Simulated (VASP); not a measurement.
# KPtO3 (Pm-3m) in VASP: a series of runs

KPtO3 is run at these levels: PBEsol; tasks: single point.

All numbers are computed with VASP 6.6.1; they aren't measurements. Logs are shortened: lines on timing, memory, paths and dates and some standing lists are left out, and cuts for length are marked.

## (1) The cell of the first run

It takes space group Pm-3m (No. 221, cubic). The conventional cell has a = 3.978 Å, b = 3.978 Å, c = 3.978 Å, α = 90.00°, β = 90.00°, γ = 90.00°. Within 3.7 Å of K (site symmetry m-3m) lie 12 O at 2.81 Å and 8 Pt at 3.44 Å. Within 2.6 Å of Pt (site symmetry m-3m) lie 6 O at 1.99 Å. O (site symmetry 4/mmm) has 2 Pt at 1.99 Å within 2.6 Å.

## (2) Single point, PBEsol

Input file INCAR:

```
SYSTEM = KPtO3
ALGO = Normal ; EDIFF = 1E-7
ENCUT = 520 ; GGA = PS
ISIF = 2 ; ISMEAR = 1
LASPH = .TRUE. ; LCHARG = .FALSE.
LREAL = .FALSE. ; LWAVE = .FALSE.
NBANDS = 26 ; NELM = 60
PREC = Accurate ; SIGMA = 0.1
```

Input file KPOINTS:

```
k-points
0
G
  6 6 6
  0 0 0
```

Input file POSCAR:

```
KPtO3
1.0
    3.9778145109      0.0000000000      0.0000000000
    0.0000000000      3.9778145109      0.0000000000
    0.0000000000      0.0000000000      3.9778145109
K Pt O
1 1 3
Direct
    0.5000000000      0.5000000000      0.5000000000
    0.0000000000      0.0000000000      0.0000000000
    0.0000000000      0.5000000000      0.0000000000
    0.5000000000      0.0000000000      0.0000000000
    0.0000000000      0.0000000000      0.5000000000
```

Potentials or basis: VASP PAW PBE potentials, release 64 (K_sv, Pt, O).

The run is started by

```bash
$ cat potpaw_PBE.64/K_sv/POTCAR potpaw_PBE.64/Pt/POTCAR potpaw_PBE.64/O/POTCAR > POTCAR
$ mpirun -np 1 vasp_std > vasp.out
```

OUTCAR:

```text
SYSTEM = KPtO3
   EDIFF = 1E-7
   ENCUT = 520
   GGA = PS
   ISIF = 2
   ISMEAR = 1
   LASPH = .TRUE.
   LREAL = .FALSE.
   NELM = 60
   PREC = Accurate

 ion  position               nearest neighbor table
   1  0.500  0.500  0.500-   3 2.81   4 2.81   5 2.81   3 2.81   4 2.81   4 2.81   5 2.81   4 2.81
                             3 2.81   5 2.81   3 2.81   5 2.81   2 3.44   2 3.44   2 3.44   2 3.44
   2  0.000  0.000  0.000-   3 1.99   4 1.99   5 1.99   5 1.99   3 1.99   4 1.99   1 3.44   1 3.44
                             1 3.44   1 3.44   1 3.44   1 3.44   1 3.44   1 3.44
   3  0.000  0.500  0.000-   2 1.99   2 1.99   1 2.81   1 2.81   1 2.81   1 2.81
   4  0.500  0.000  0.000-   2 1.99   2 1.99   1 2.81   1 2.81   1 2.81   1 2.81
   5  0.000  0.000  0.500-   2 1.99   2 1.99   1 2.81   1 2.81   1 2.81   1 2.81

  LATTYP: Found a simple cubic cell.
 ALAT       =     3.9778145109

  Lattice vectors:

 A1 = (   3.9778145109,   0.0000000000,   0.0000000000)
 A2 = (   0.0000000000,   3.9778145109,   0.0000000000)
 A3 = (   0.0000000000,   0.0000000000,   3.9778145109)

Analysis of symmetry for initial positions (statically):
=====================================================================
 Subroutine PRICEL returns:
 Original cell was already a primitive cell.

 Routine SETGRP: Setting up the symmetry group for a
 simple cubic supercell.

 Subroutine GETGRP returns: Found 48 space group operations
 (whereof 48 operations were pure point group operations)
 out of a pool of 48 trial point group operations.

The static configuration has the point symmetry O_h .

Analysis of symmetry for dynamics (positions and initial velocities):
=====================================================================
 Subroutine PRICEL returns:
 Original cell was already a primitive cell.

 Routine SETGRP: Setting up the symmetry group for a
 simple cubic supercell.

 Subroutine GETGRP returns: Found 48 space group operations
 (whereof 48 operations were pure point group operations)
 out of a pool of 48 trial point group operations.

The dynamic configuration has the point symmetry O_h .

 Subroutine INISYM returns: Found 48 space group operations
 (whereof 48 operations are pure point group operations),
 and found     1 'primitive' translations

----------------------------------------------------------------------------------------

                                     Primitive cell

  volume of cell :      62.9410

  direct lattice vectors                    reciprocal lattice vectors
     3.977814511  0.000000000  0.000000000     0.251394327  0.000000000  0.000000000
     0.000000000  3.977814511  0.000000000     0.000000000  0.251394327  0.000000000
     0.000000000  0.000000000  3.977814511     0.000000000  0.000000000  0.251394327

  length of vectors
     3.977814511  3.977814511  3.977814511     0.251394327  0.251394327  0.251394327

  position of ions in fractional coordinates (direct lattice)
     0.500000000  0.500000000  0.500000000
     0.000000000  0.000000000  0.000000000
     0.000000000  0.500000000  0.000000000
     0.500000000  0.000000000  0.000000000
     0.000000000  0.000000000  0.500000000

  ion indices of the primitive-cell ions
   primitive index   ion index
                 1           1
                 2           2
                 3           3
                 4           4
                 5           5

----------------------------------------------------------------------------------------

 KPOINTS: k-points

Automatic generation of k-mesh.
 Grid dimensions read from file:
 generate k-points for:    6    6    6

 Generating k-lattice:

  Cartesian coordinates                     Fractional coordinates (reciprocal lattice)
     0.041899054  0.000000000  0.000000000     0.166666667  0.000000000  0.000000000
     0.000000000  0.041899054  0.000000000     0.000000000  0.166666667  0.000000000
     0.000000000  0.000000000  0.041899054     0.000000000  0.000000000  0.166666667

  Length of vectors
     0.041899054  0.041899054  0.041899054

  Shift w.r.t. Gamma in fractional coordinates (k-lattice)
     0.000000000  0.000000000  0.000000000

 Subroutine IBZKPT returns following result:
 ===========================================

 Found     20 irreducible k-points:

 Following reciprocal coordinates:
            Coordinates               Weight
  0.000000  0.000000  0.000000      1.000000
  0.166667  0.000000  0.000000      6.000000
  0.333333  0.000000  0.000000      6.000000
  0.500000  0.000000  0.000000      3.000000
  0.166667  0.166667  0.000000     12.000000
  0.333333  0.166667  0.000000     24.000000
[... 12 lines left out ...]
  0.500000  0.500000  0.333333      6.000000
  0.500000  0.500000  0.500000      1.000000
   k-points           NKPTS =     20   k-points in BZ     NKDIM =     20   number of bands    NBANDS=     26
   number of dos      NEDOS =    301   number of ions     NIONS =      5
   total plane-waves  NPLWV =  27000
   dimension x,y,z NGX =    30 NGY =   30 NGZ =   30
   dimension x,y,z NGXF=    60 NGYF=   60 NGZF=   60
   ions per type =               1   1   3
   NGX,Y,Z   is equivalent  to a cutoff of  12.54, 12.54, 12.54 a.u.
   NGXF,Y,Z  is equivalent  to a cutoff of  25.08, 25.08, 25.08 a.u.
 SYSTEM =  KPtO3
   PREC   = accura    normal or accurate (medium, high low for compatibility)
   ISTART =      0    job   : 0-new  1-cont  2-samecut
   ICHARG =      2    charge: 1-file 2-atom 10-const
   ISPIN  =      1    spin polarized calculation?
   LNONCOLLINEAR =      F non collinear calculations
   LSORBIT =      F    spin-orbit coupling
   LASPH  =      T    aspherical Exc in radial PAW
   ENCUT  =  520.0 eV  38.22 Ry    6.18 a.u.   7.40  7.40  7.40*2*pi/ulx,y,z
   NELM   =     60;   NELMIN=  2; NELMDL= -5     # of ELM steps
   EDIFF  = 0.1E-06   stopping-criterion for ELM
   LREAL  =      F    real-space projection
   EDIFFG = 0.1E-05   stopping-criterion for IOM
   NSW    =      0    number of steps for IOM
   IBRION =     -1    ionic relax: 0-MD 1-quasi-New 2-CG
   NFREE  =      0    steps in history (QN), initial steepest desc. (CG)
   ISIF   =      2    stress and relaxation
   ISYM   =      2    0-nonsym 1-usesym 2-fastsym
   POTIM  = 0.5000    time-step for ionic-motion
   TEBEG  =    0.0;   TEEND  =   0.0 temperature during run
   PSTRESS=    0.0 pullay stress
   NELECT =      37.0000    total number of electrons
   NUPDOWN=      -1.0000    fix difference up-down
   EMIN   =  10.00;   EMAX   =-10.00  energy-range for DOS
   EFERMI =   0.00;   METHOD = LEGACY
   ISMEAR =     1;   SIGMA  =   0.10  broadening in eV -4-tet -1-fermi 0-gaus
   EFERMI_NEDOS =   21; number of points for ismear=-14 and -15
   IALGO  =     38    algorithm
   IMIX   =      4    mixing-type and parameters
     AMIX     =   0.40;   BMIX     =  1.00
     AMIX_MAG =   1.60;   BMIX_MAG =  1.00
  volume/ion in A,a.u.               =      12.59        84.95
  Fermi-wavevector in a.u.,A,eV,Ry     =   1.371400  2.591571 25.589001  1.880739
  Thomas-Fermi vector in A             =   2.497100
   LORBIT       =      0    0 simple, 1 ext, 2 COOP (PROOUT), +10 PAW based schemes
   GGA     = PS    functional components
   LHFCALC =     F    Hartree Fock is set to
   AEXX    =    0.0000 exact exchange contribution
   IVDW    =     0    specifies the selected vdW correction
   LEPSILON=     F    determine dielectric tensor
   LRPA    =     F    only Hartree local field effects (RPA)
 non-spin polarized calculation
 Methfessel and Paxton  Order N= 1 SIGMA  =   0.10
  energy-cutoff  :      520.00
  volume of cell :       62.94
 maximum number of plane-waves:      1743
 NGX is ok and might be reduce to    30
   NGX = 15   NGY = 15   NGZ = 15

 number of electron      36.9999981 magnetization

 Free energy of the ion-electron system (eV)
  ---------------------------------------------------
  ext. energy  EPLUGINS =         0.00000000
  ---------------------------------------------------
  free energy    TOTEN  =       -26.76863015 eV

  energy without entropy =      -26.76008044  energy(sigma->0) =      -26.76578025

 E-fermi :   3.2857     XC(G=0): -11.1688

 val. band max:        3.2652368358   @ k =   0.3333   0.3333   0.3333
 cond. band min:       3.2877574580   @ k =   0.5000   0.1667   0.1667
 fundamental gap:      0.0225206222
 Fermi energy:         3.2856737835

 k-point     1 :       0.0000    0.0000    0.0000
  band No.  band energies     occupation
      1     -24.2350      2.00000
      2     -15.3654      2.00000
      3     -14.4240      2.00000
      4     -14.4240      2.00000
      5      -7.8590      2.00000
      6      -7.8590      2.00000
[... 18 lines left out ...]
     25      12.4008      0.00000
     26      13.6842      0.00000

 k-point     2 :       0.1667    0.0000    0.0000
  band No.  band energies     occupation
      1     -24.2280      2.00000
      2     -15.2959      2.00000
      3     -14.4183      2.00000
      4     -14.3533      2.00000
      5      -7.8469      2.00000
      6      -7.8469      2.00000
[... 18 lines left out ...]
     25      12.8312      0.00000
     26      13.6485      0.00000

 k-point     3 :       0.3333    0.0000    0.0000
  band No.  band energies     occupation
      1     -24.2141      2.00000
      2     -15.2059      2.00000
      3     -14.4074      2.00000
      4     -14.1242      2.00000
      5      -7.8223      2.00000
      6      -7.8223      2.00000
[... 18 lines left out ...]
     25      13.5054      0.00000
     26      13.9831      0.00000

 k-point     4 :       0.5000    0.0000    0.0000
  band No.  band energies     occupation
      1     -24.2071      2.00000
      2     -15.1838      2.00000
      3     -14.4017      2.00000
      4     -13.9622      2.00000
      5      -7.8100      2.00000
      6      -7.8100      2.00000
[... 18 lines left out ...]
     25      13.4465      0.00000
     26      14.0412      0.00000

 k-point     5 :       0.1667    0.1667    0.0000
  band No.  band energies     occupation
      1     -24.2216      2.00000
      2     -15.2104      2.00000
      3     -14.3729      2.00000
      4     -14.3317      2.00000
      5      -7.8642      2.00000
      6      -7.8329      2.00000
[... 18 lines left out ...]
     25      13.1841      0.00000
     26      13.6576      0.00000

 k-point     6 :       0.3333    0.1667    0.0000
  band No.  band energies     occupation
      1     -24.2087      2.00000
      2     -15.0910      2.00000
      3     -14.3495      2.00000
      4     -14.1320      2.00000
      5      -7.8473      2.00000
      6      -7.8046      2.00000
[... 311 lines left out ...]
 k-point    17 :       0.3333    0.3333    0.3333
  band No.  band energies     occupation
      1     -24.1840      2.00000
      2     -14.4132      2.00000
      3     -14.0811      2.00000
      4     -14.0811      2.00000
      5      -8.0105      2.00000
      6      -8.0105      2.00000
[... 18 lines left out ...]
     25      14.1471      0.00000
     26      14.1497      0.00000

 k-point    18 :       0.5000    0.3333    0.3333
  band No.  band energies     occupation
      1     -24.1793      2.00000
      2     -14.3003      2.00000
      3     -14.0647      2.00000
      4     -13.9670      2.00000
      5      -8.0598      2.00000
      6      -8.0112      2.00000
[... 18 lines left out ...]
     25      14.1445      0.00000
     26      14.3639      0.00000

 k-point    19 :       0.5000    0.5000    0.3333
  band No.  band energies     occupation
      1     -24.1750      2.00000
      2     -14.1653      2.00000
      3     -13.9551      2.00000
      4     -13.9551      2.00000
      5      -8.0712      2.00000
      6      -8.0712      2.00000
[... 18 lines left out ...]
     25      14.0396      0.00000
     26      14.5732      0.00000

 k-point    20 :       0.5000    0.5000    0.5000
  band No.  band energies     occupation
      1     -24.1708      2.00000
      2     -13.9337      2.00000
      3     -13.9337      2.00000
      4     -13.9337      2.00000
      5      -8.1434      2.00000
      6      -8.1434      2.00000
[... 18 lines left out ...]
     25      13.8349      0.00000
     26      15.1601      0.00000

------------------------ aborting loop because EDIFF is reached ----------------------------------------

  FORCE on cell =-STRESS in cart. coord.  units (eV):
  Direction    XX          YY          ZZ          XY          YZ          ZX
  --------------------------------------------------------------------------------------
  -------------------------------------------------------------------------------------
  Total       -0.3985978     -0.3985978     -0.3985978      0.0000000      0.0000000      0.0000000
  in kB      -10.1463971    -10.1463971    -10.1463971      0.0000000      0.0000000      0.0000000
  external PRESSURE =     -10.1463971 kB  Pullay stress =       0.0000000 kB

 VOLUME and BASIS-vectors are now :
 -----------------------------------------------------------------------------
  energy-cutoff  :      520.00
  volume of cell :       62.94
      direct lattice vectors                 reciprocal lattice vectors
     3.977814511  0.000000000  0.000000000     0.251394327  0.000000000  0.000000000
     0.000000000  3.977814511  0.000000000     0.000000000  0.251394327  0.000000000
     0.000000000  0.000000000  3.977814511     0.000000000  0.000000000  0.251394327

 POSITION                                       TOTAL-FORCE (eV/Angst)
 -----------------------------------------------------------------------------------
      1.98891      1.98891      1.98891         0.000000      0.000000      0.000000
      0.00000      0.00000      0.00000         0.000000      0.000000      0.000000
      0.00000      1.98891      0.00000         0.000000      0.000000      0.000000
      1.98891      0.00000      0.00000         0.000000      0.000000      0.000000
      0.00000      0.00000      1.98891         0.000000      0.000000      0.000000
 -----------------------------------------------------------------------------------
    total drift:                                0.000000     -0.000000      0.000000

  FREE ENERGIE OF THE ION-ELECTRON SYSTEM (eV)
  ---------------------------------------------------
  free  energy   TOTEN  =       -26.7686301507 eV

  energy  without entropy=      -26.7600804430  energy(sigma->0) =      -26.76578025
```

It took 54 s on 1 thread of Intel Xeon 8259CL, shared host; peak memory 0.19 GiB.

Results:

| Item | Value |
| --- | --- |
| Free energy | -26.7686 eV |
| Pressure | -1.0 GPa |

Caveat: the PAW data sets were made with another functional, which shifts forces and pressure a little; spin-orbit coupling is left out, which moves the levels of the heavy elements; an odd number of electrons without spin polarisation forces a metal; a magnetic or distorted state may lie lower.

## (3) Single point, PBEsol

This run uses another cell than the first one, of 12.92 Å³/atom, 1.026 times its volume.

Input file INCAR:

```
SYSTEM = KPtO3
PREC = Accurate
ENCUT = 520
EDIFF = 1E-6
ISMEAR = 1
SIGMA = 0.1
LREAL = .False.
LASPH = .True.
NELM = 100
ALGO = Normal
ISIF = 2
LWAVE = .False.
LCHARG = .False.
GGA = PS
NBANDS = 26
```

Input file KPOINTS:

```
Automatic mesh
0
Gamma
  6 6 6
  0 0 0
```

Edit POSCAR of step 2 so:

```diff
@@ -2,5 +2,5 @@
 1.0
-    3.9778145109      0.0000000000      0.0000000000
-    0.0000000000      3.9778145109      0.0000000000
-    0.0000000000      0.0000000000      3.9778145109
+    4.0124059385      0.0000000000      0.0000000000
+    0.0000000000      4.0124059385      0.0000000000
+    0.0000000000      0.0000000000      4.0124059385
 K Pt O
```

Potentials or basis: VASP PAW PBE potentials, release 64 (K_sv, Pt, O).

The run is started by

```bash
$ cat potpaw_PBE.64/K_sv/POTCAR potpaw_PBE.64/Pt/POTCAR potpaw_PBE.64/O/POTCAR > POTCAR
$ mpirun -np 1 vasp_std > vasp.out
```

It took 51 s on 1 thread of Intel Xeon 8259CL, shared host; peak memory 0.19 GiB.

Results (log left out):

| Item | Value |
| --- | --- |
| Free energy | -26.7448 eV |
| Pressure | -4.0 GPa |

Levels at points of the mesh, in eV from the Fermi level:
```tsv
k point	band 15	band 16	band 17	band 18	band 19	band 20	band 21	band 22
(0.00, 0.00, 0.00)	-1.66	-1.66	-1.48	-1.48	-1.48	-1.35	-1.35	4.97
(0.50, 0.00, 0.00)	-2.07	-1.70	-1.70	-1.34	0.11	0.11	1.69	8.51
(0.50, 0.50, 0.00)	-2.08	-0.70	0.02	0.02	0.03	0.19	5.16	9.18
(0.50, 0.50, 0.50)	-0.67	-0.67	0.42	0.42	0.42	5.16	5.16	8.15
```

Caveat: the PAW data sets were made with another functional, which shifts forces and pressure a little; spin-orbit coupling is left out, which moves the levels of the heavy elements; an odd number of electrons without spin polarisation forces a metal; a magnetic or distorted state may lie lower.

## (4) Single point, PBEsol

This run uses another cell than the first one, of 13.25 Å³/atom, 1.053 times its volume.

Input file INCAR:

```
ALGO = Normal
EDIFF = 1E-7
ENCUT = 520
GGA = PS
ISIF = 2
ISMEAR = 1
LASPH = T
LCHARG = F
LREAL = F
LWAVE = F
NBANDS = 26
NELM = 100
PREC = Accurate
SIGMA = 0.1
```

Input file KPOINTS:

```
k-points
0
Gamma
  6 6 6
```

Edit POSCAR of step 3 so:

```diff
@@ -2,5 +2,5 @@
 1.0
-    4.0124059385      0.0000000000      0.0000000000
-    0.0000000000      4.0124059385      0.0000000000
-    0.0000000000      0.0000000000      4.0124059385
+    4.0464110000      0.0000000000      0.0000000000
+    0.0000000000      4.0464110000      0.0000000000
+    0.0000000000      0.0000000000      4.0464110000
 K Pt O
```

The run is started by

```bash
$ cat potpaw_PBE.64/K_sv/POTCAR potpaw_PBE.64/Pt/POTCAR potpaw_PBE.64/O/POTCAR > POTCAR
$ mpirun -np 1 vasp_std > vasp.out
```

Run time: 50 s. Hardware: 1 thread of Intel Xeon 8259CL, shared host; peak memory 0.19 GiB.

Results (log left out):

```yaml
Free_energy: -26.6907 eV
Pressure: -6.9 GPa
```

Levels at points of the mesh, in eV from the Fermi level:
```
           k point  band 14  band 15  band 16  band 17  band 18  band 19  band 20  band 21  band 22  band 23
(0.00, 0.00, 0.00)    -1.57    -1.57    -1.57    -1.40    -1.40    -1.40    -1.37    -1.37     4.78     7.72
(0.50, 0.00, 0.00)    -2.68    -1.95    -1.61    -1.61    -1.36     0.12     0.12     1.57     8.43     8.54
(0.50, 0.50, 0.00)    -1.99    -1.99    -0.65    -0.04     0.03     0.03     0.19     4.98     9.09     9.89
(0.50, 0.50, 0.50)    -0.62    -0.62    -0.62     0.41     0.41     0.41     4.98     4.98     8.14     8.14
```

Caveat: the PAW data sets were made with another functional, which shifts forces and pressure a little; spin-orbit coupling is left out, which moves the levels of the heavy elements; an odd number of electrons without spin polarisation forces a metal; a magnetic or distorted state may lie lower.

(Continued in part 2 of 2.)
